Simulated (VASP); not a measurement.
**WS2 (Tungstenite): gap against volume and shear**

Aim: follow the gap and pressure of WS2 (Tungstenite) through compression, expansion and shear. All runs use PBE. Left out of this account: 1 further run (fields: a reference on another mesh). The start is a cell from a database of measured crystal structures.

Program: VASP 6.6.1. Level of theory: PBE; plane waves and PAW (W, S). Results are calculated unless marked as measured.

## 1. The structure

The structure is hexagonal, space group P6_3/mmc (No. 194). The conventional cell has a = 3.153 Å, b = 3.153 Å, c = 12.323 Å, α = 90.00°, β = 90.00°, γ = 120.00°. W has 6 S at 2.40 Å nearest. S has 3 W at 2.40 Å nearest. Farther neighbours and most contacts between anions are not listed.

## 2. Bands, cell as listed

Levels along the symmetry lines show where the bands peak and cross; KPOINTS_OPT computes them in the converged potential. PBE, the usual starting point, adds the gradient of the density.

Input file INCAR:

```
SYSTEM = WS2
PREC = Accurate
ENCUT = 400
EDIFF = 1E-06
NELM = 100
ISMEAR = -1
SIGMA = 0.05
LREAL = .FALSE.
ALGO = Normal
GGA = PE
NBANDS = 34
LASPH = .TRUE.
LORBIT = 11
LWAVE = .FALSE.
LCHARG = .FALSE.
KPAR = 4
```

Input file POSCAR:

```
WS2
1.0
    3.1532000000      0.0000000000      0.0000000000
   -1.5766000000      2.7307513032      0.0000000000
    0.0000000000      0.0000000000     12.3230000000
W S
2 4
Direct
    0.3333333333      0.6666666667      0.2500000000
    0.6666666667      0.3333333333      0.7500000000
    0.3333333333      0.6666666667      0.6225000000
    0.6666666667      0.3333333333      0.1225000000
    0.3333333333      0.6666666667      0.8775000000
    0.6666666667      0.3333333333      0.3775000000
```

Input file KPOINTS:

```
Automatic mesh
0
Gamma
9 9 2
0 0 0
```

Input file KPOINTS_OPT:

```
Line mode
16
Line-mode
Reciprocal
  0.00000000   0.00000000   0.00000000 GAMMA
  0.50000000   0.00000000   0.00000000 M

  0.50000000   0.00000000   0.00000000 M
  0.33333333   0.33333333   0.00000000 K

  0.33333333   0.33333333   0.00000000 K
  0.00000000   0.00000000   0.00000000 GAMMA

  0.00000000   0.00000000   0.00000000 GAMMA
  0.00000000   0.00000000   0.50000000 A

  0.00000000   0.00000000   0.50000000 A
  0.50000000   0.00000000   0.50000000 L

  0.50000000   0.00000000   0.50000000 L
  0.33333333   0.33333333   0.50000000 H

  0.33333333   0.33333333   0.50000000 H
  0.00000000   0.00000000   0.50000000 A

  0.50000000   0.00000000   0.50000000 L
  0.50000000   0.00000000   0.00000000 M

  0.33333333   0.33333333   0.00000000 K
  0.33333333   0.33333333   0.50000000 H
```

Potentials, in the order of the species: W and S (PBE family, release 64).

Started as:

```
$ mpirun -np 4 vasp_std
```

Log:

```text
[banner, memory and clock lines left out]
running    4 mpi-ranks, on    1 nodes
 distrk:  each k-point on    1 cores,    4 groups
 distr:  one band on    1 cores,    1 groups

 POSCAR found type information on POSCAR W S
 POSCAR found :  2 types and       6 ions
 LDA part: xc-table for (Slater+PW92), standard interpolation
 POSCAR, INCAR and KPOINTS ok, starting setup
 FFT: planning ... GRIDC
 FFT: planning ... GRID_SOFT
 FFT: planning ... GRID
 WAVECAR not read
 entering main loop
       N       E                     dE             d eps       ncg     rms          rms(c)
DAV:   1     0.137845790310E+03    0.13785E+03   -0.13424E+04  1632   0.762E+02
DAV:   2    -0.389635352905E+02   -0.17681E+03   -0.16655E+03  2050   0.196E+02
DAV:   3    -0.499864946424E+02   -0.11023E+02   -0.10878E+02  2112   0.481E+01
DAV:   4    -0.501405879162E+02   -0.15409E+00   -0.15390E+00  2136   0.635E+00
DAV:   5    -0.501432674835E+02   -0.26796E-02   -0.26788E-02  2146   0.826E-01    0.403E+01
DAV:   6    -0.477337603312E+02    0.24095E+01   -0.45963E+00  2364   0.116E+01    0.169E+01
DAV:   7    -0.474593032015E+02    0.27446E+00   -0.16782E+00  1978   0.777E+00    0.946E+00
DAV:   8    -0.473312398500E+02    0.12806E+00   -0.30598E-01  2222   0.319E+00    0.146E+00
DAV:   9    -0.473286039675E+02    0.26359E-02   -0.44385E-02  1918   0.103E+00    0.741E-01
DAV:  10    -0.473264456674E+02    0.21583E-02   -0.14472E-02  2158   0.540E-01    0.326E-01
DAV:  11    -0.473261618639E+02    0.28380E-03   -0.12172E-03  2138   0.175E-01    0.146E-01
DAV:  12    -0.473262060267E+02   -0.44163E-04   -0.20105E-04  1914   0.745E-02    0.570E-02
DAV:  13    -0.473262112685E+02   -0.52418E-05   -0.17963E-05  2190   0.238E-02    0.207E-02
DAV:  14    -0.473262111514E+02    0.11705E-06   -0.28810E-06  1810   0.885E-03
   1 F= -.47326211E+02 E0= -.47326211E+02  d E =-.837759E-06
 Start KPOINTS_OPT (optional k-point list driver)
k-point batch [1-24\144]
       N       E                     dE             ncg
DAV:   1     0.480558114080E+04   -0.14110E+05     1632
DAV:   2     0.602282276386E+03   -0.42033E+04     2056
DAV:   3     0.350179718140E+03   -0.25210E+03     2078
DAV:   4     0.346805229331E+03   -0.33745E+01     2048
DAV:   5     0.346746065046E+03   -0.59164E-01     2156
DAV:   6     0.346744658379E+03   -0.14067E-02     2128
DAV:   7     0.346744618297E+03   -0.40082E-04     2150
DAV:   8     0.346744617176E+03   -0.11209E-05     1496
DAV:   9     0.346744617008E+03   -0.16725E-06     1462
[...]
k-point batch [121-144\144]
       N       E                     dE             ncg
DAV:   1     0.432044943986E+04   -0.26812E+05     1632
DAV:   2     0.429768295393E+03   -0.38907E+04     1968
DAV:   3     0.194255339036E+03   -0.23551E+03     2146
DAV:   4     0.191456018584E+03   -0.27993E+01     1984
DAV:   5     0.191410095871E+03   -0.45923E-01     2206
DAV:   6     0.191409155524E+03   -0.94035E-03     2022
DAV:   7     0.191409132222E+03   -0.23301E-04     2206
DAV:   8     0.191409131662E+03   -0.56001E-06     1438
```

Run time: 41 s. Hardware: 4 MPI ranks of Intel Xeon 6975P-C (Granite Rapids), shared host; peak memory 1 GiB.

The logs omit lines about the potential files and the build; timing stands in the text.

From OUTCAR (step 2):

```text
ion  position               nearest neighbor table
   1  0.333  0.667  0.250-   4 2.40   6 2.40   4 2.40   6 2.40   4 2.40   6 2.40
   2  0.667  0.333  0.750-   3 2.40   5 2.40   3 2.40   5 2.40   3 2.40   5 2.40
   3  0.333  0.667  0.623-   2 2.40   2 2.40   2 2.40
   4  0.667  0.333  0.123-   1 2.40   1 2.40   1 2.40
   5  0.333  0.667  0.877-   2 2.40   2 2.40   2 2.40
   6  0.667  0.333  0.377-   1 2.40   1 2.40   1 2.40

  LATTYP: Found a hexagonal cell.
 ALAT       =     3.1532000000
 C/A-ratio  =     3.9080933655

 Subroutine GETGRP returns: Found 24 space group operations
 (whereof 12 operations were pure point group operations)

The static configuration has the point symmetry D_3d.
 The point group associated with its full space group is D_6h.

 Found     24 irreducible k-points:

   k-points           NKPTS =     24   k-points in BZ     NKDIM =     24   number of bands    NBANDS=     34

   dimension x,y,z NGX =    24 NGY =   24 NGZ =   80
   dimension x,y,z NGXF=    48 NGYF=   48 NGZF=  160

   ENCUT  =  400.0 eV  29.40 Ry    5.42 a.u.   5.14  5.14 20.10*2*pi/ulx,y,z

   NELECT =      36.0000    total number of electrons

 k-points in reciprocal lattice and weights: Automatic mesh
   0.00000000  0.00000000  0.00000000       0.006
   0.11111111  0.00000000  0.00000000       0.037
   0.22222222  0.00000000  0.00000000       0.037
   0.33333333  0.00000000  0.00000000       0.037
   0.44444444  0.00000000  0.00000000       0.037
   0.11111111  0.11111111  0.00000000       0.037
   0.22222222  0.11111111  0.00000000       0.074
   0.33333333  0.11111111  0.00000000       0.074
   0.44444444  0.11111111  0.00000000       0.037
[...]
0.33333333  0.22222222  0.50000000       0.074
   0.33333333  0.33333333  0.50000000       0.012

 average (electrostatic) potential at core
       1 -39.8906       2 -39.8906       3 -85.6954       4 -85.6954       5 -85.6954
       6 -85.6954

 E-fermi :   6.8773

 k-point     1 :       0.0000    0.0000    0.0000
  band No.  band energies     occupation
    ...
     14       4.2350      2.00000
     15       4.2350      2.00000
     16       4.9085      2.00000
     17       5.1781      2.00000
     18       6.3873      1.99989
     19       8.7277      0.00000
     20       8.7278      0.00000
     21       8.7407      0.00000
     22       8.7407      0.00000
     23       8.7761      0.00000
    ...

 k-point     2 :       0.1111    0.0000    0.0000
  band No.  band energies     occupation
    ...
     14       3.9244      2.00000
     15       4.2130      2.00000
     16       5.0823      2.00000
     17       5.1923      2.00000
     18       5.9963      2.00000
     19       8.3861      0.00000
     20       8.5820      0.00000
     21       8.5838      0.00000
     22       8.6869      0.00000
     23       8.7094      0.00000
    ...

 k-point     3 :       0.2222    0.0000    0.0000
  band No.  band energies     occupation
    ...
     14       3.6982      2.00000
     15       3.8957      2.00000
     16       4.6785      2.00000
     17       4.9537      2.00000
     18       5.0867      2.00000
     19       7.7693      0.00000
     20       8.2894      0.00000
     21       8.5236      0.00000
     22       8.6732      0.00000
     23       8.7213      0.00000
    ...

  Total        2.4253281      2.4253281      2.4911144     -0.0000000     -0.0000000      0.0000000
  in kB       36.6210640     36.6210640     37.6144001     -0.0000000     -0.0000000      0.0000000
  external PRESSURE =      36.9521760 kB  Pullay stress =       0.0000000 kB

  energy-cutoff  :      400.00
  volume of cell :      106.11
      direct lattice vectors                 reciprocal lattice vectors
     3.153200000  0.000000000  0.000000000     0.317138145  0.183099794  0.000000000
    -1.576600000  2.730751303  0.000000000     0.000000000  0.366199587  0.000000000
     0.000000000  0.000000000 12.323000000     0.000000000  0.000000000  0.081149071

 POSITION                                       TOTAL-FORCE (eV/Angst)
 -----------------------------------------------------------------------------------
     -0.00000      1.82050      3.08075         0.000000     -0.000000     -0.000000
      1.57660      0.91025      9.24225         0.000000     -0.000000     -0.000000
     -0.00000      1.82050      7.67107        -0.000000      0.000000     -0.058205
      1.57660      0.91025      1.50957        -0.000000      0.000000     -0.058205
     -0.00000      1.82050     10.81343         0.000000     -0.000000      0.058205
      1.57660      0.91025      4.65193         0.000000      0.000000      0.058205
 -----------------------------------------------------------------------------------
    total drift:                               -0.000000      0.000000     -0.000000

  FREE ENERGIE OF THE ION-ELECTRON SYSTEM (eV)
  ---------------------------------------------------
  free  energy   TOTEN  =       -47.3262111514 eV

  energy  without entropy=      -47.3262103137  energy(sigma->0) =      -47.32621073

 total charge
# of ion       s       p       d       tot
------------------------------------------
    1        0.570   0.722   4.273   5.565
    2        0.570   0.722   4.273   5.565
    3        1.361   2.363   0.000   3.724
    4        1.361   2.363   0.000   3.724
    5        1.361   2.363   0.000   3.724
    6        1.361   2.363   0.000   3.724
--------------------------------------------------
tot          6.584  10.896   8.546  26.026

[... 3 further parts left out ...]
```

Spin-orbit coupling is off here; with elements this heavy it splits and shifts levels by tenths of an eV or more. At this level the cell is under a pressure of 3.7 GPa, so at these settings it is away from equilibrium. The data set W keeps the semicore shell frozen, which is cheaper and a little less accurate.

Numbers from this step:

```
SCF cycles                        : 14
electrons                         : 36
bands                             : 34
irreducible k-points              : 24
symmetry operations               : 24
free energy (TOTEN)               : -47.33 eV
Fermi energy                      : 6.877 eV
pressure                          : 3.695 GPa
metallic                          : no
least gap on mesh and path        : 0.9959 eV
least direct gap on mesh and path : 1.832 eV
valence top at k                  : 0, 0, 0
conduction bottom at k            : 0.1778, 0.1778, 0
least direct gap at k             : 0.3333, 0.3333, 0
```

The electronic bands at the labelled points (eV, zero at the valence-band top; v1 is the highest filled band, c1 the lowest empty one):

| point | v4 | v3 | v2 | v1 | c1 | c2 | c3 | c4 |
| --- | --- | --- | --- | --- | --- | --- | --- | --- |
| Γ | -2.15 | -1.48 | -1.21 | 0.00 | 2.34 | 2.34 | 2.35 | 2.35 |
| 0.47 of the way | -2.54 | -1.77 | -1.50 | -1.38 | 1.37 | 1.89 | 2.12 | 2.30 |
| M | -1.93 | -1.72 | -1.69 | -1.51 | 2.31 | 2.36 | 2.60 | 2.90 |
| 0.47 of the way | -2.99 | -2.60 | -1.21 | -0.96 | 2.00 | 2.12 | 2.79 | 2.86 |
| K | -2.92 | -2.92 | -0.72 | -0.51 | 1.32 | 1.32 | 2.07 | 3.29 |
| 0.47 of the way | -2.10 | -1.94 | -1.52 | -1.49 | 1.00 | 1.88 | 2.18 | 2.25 |
| Γ | -2.15 | -1.48 | -1.21 | 0.00 | 2.34 | 2.34 | 2.35 | 2.35 |
| 0.47 of the way | -2.16 | -2.04 | -0.76 | -0.06 | 2.34 | 2.34 | 2.34 | 2.34 |
| A | -2.18 | -2.18 | -0.31 | -0.31 | 2.33 | 2.33 | 2.33 | 2.33 |
| 0.47 of the way | -2.27 | -2.27 | -1.38 | -1.38 | 1.78 | 1.78 | 1.99 | 1.99 |
| L | -1.82 | -1.82 | -1.58 | -1.58 | 2.33 | 2.33 | 2.78 | 2.78 |
| 0.47 of the way | -2.85 | -2.85 | -1.07 | -1.07 | 2.06 | 2.06 | 2.86 | 2.86 |
| H | -3.10 | -3.10 | -0.62 | -0.62 | 1.32 | 1.32 | 2.60 | 2.60 |
| 0.47 of the way | -2.07 | -2.07 | -1.50 | -1.50 | 1.40 | 1.40 | 2.30 | 2.30 |
| A | -2.18 | -2.18 | -0.31 | -0.31 | 2.33 | 2.33 | 2.33 | 2.33 |
| jump to L | -1.82 | -1.82 | -1.58 | -1.58 | 2.33 | 2.33 | 2.78 | 2.78 |
| 0.53 of the way | -1.90 | -1.75 | -1.66 | -1.53 | 2.32 | 2.35 | 2.66 | 2.88 |
| M | -1.93 | -1.72 | -1.69 | -1.51 | 2.31 | 2.36 | 2.60 | 2.90 |
| jump to K | -2.92 | -2.92 | -0.72 | -0.51 | 1.32 | 1.32 | 2.07 | 3.29 |
| 0.47 of the way | -2.99 | -2.99 | -0.69 | -0.54 | 1.32 | 1.32 | 2.19 | 3.08 |
| H | -3.10 | -3.10 | -0.62 | -0.62 | 1.32 | 1.32 | 2.60 | 2.60 |

Of the projections kept (W, S), the largest for each band there; the rest of the weight can lie on other orbitals:

| point | v4 | v3 | v2 | v1 | c1 | c2 | c3 | c4 |
| --- | --- | --- | --- | --- | --- | --- | --- | --- |
| Γ | W 0.60 | S 0.90 | W 0.86 | W 0.73 | W 0.55 | W 0.55 | W 0.53 | W 0.53 |
| M | S 0.81 | S 0.79 | W 0.71 | W 0.76 | W 0.98 | W 0.97 | W 0.90 | W 0.91 |
| K | S 0.65 | S 0.65 | W 0.84 | W 0.81 | W 0.95 | W 0.95 | W 0.82 | W 0.74 |
| Γ | W 0.60 | S 0.90 | W 0.86 | W 0.73 | W 0.55 | W 0.55 | W 0.53 | W 0.53 |
| A | W 0.59 | W 0.59 | W 0.68 | W 0.68 | W 0.53 | W 0.54 | W 0.54 | W 0.54 |
| L | S 0.80 | S 0.80 | W 0.73 | W 0.73 | W 0.98 | W 0.98 | W 0.91 | W 0.91 |

Force by atom:

| atom | x (eV/Å) | y (eV/Å) | z (eV/Å) | size |
| --- | --- | --- | --- | --- |
| W1 | 0.0000 | 0.0000 | 0.0000 | 0.0000 |
| W2 | 0.0000 | 0.0000 | 0.0000 | 0.0000 |
| S3 | 0.0000 | 0.0000 | -0.0582 | 0.0582 |
| S4 | 0.0000 | 0.0000 | -0.0582 | 0.0582 |
| S5 | 0.0000 | 0.0000 | 0.0582 | 0.0582 |
| S6 | 0.0000 | 0.0000 | 0.0582 | 0.0582 |

The gap is 1.00 eV, indirect, from Γ to a point between the labelled ones.

[end of part 1 of 4]

[Lines on the potential files, build, host, timing and source positions are cut from VASP's logs without a mark.]

[Logs are printed without paths, hosts, clocks, repeated set-up lines and the standing remarks that a program may print on its own settings, such as how far it seeks lower states.]

[Hosts, paths, dates, database ids (printed as entryN), source tags and the programs' standing remarks are cut or masked in the printed files.]

[A measured line is paired with the nearest computed mode of its activity, which favours agreement.]

[In band tables of VASP the shares of atoms and orbitals are scaled to a sum of 1 inside the atoms' spheres.]
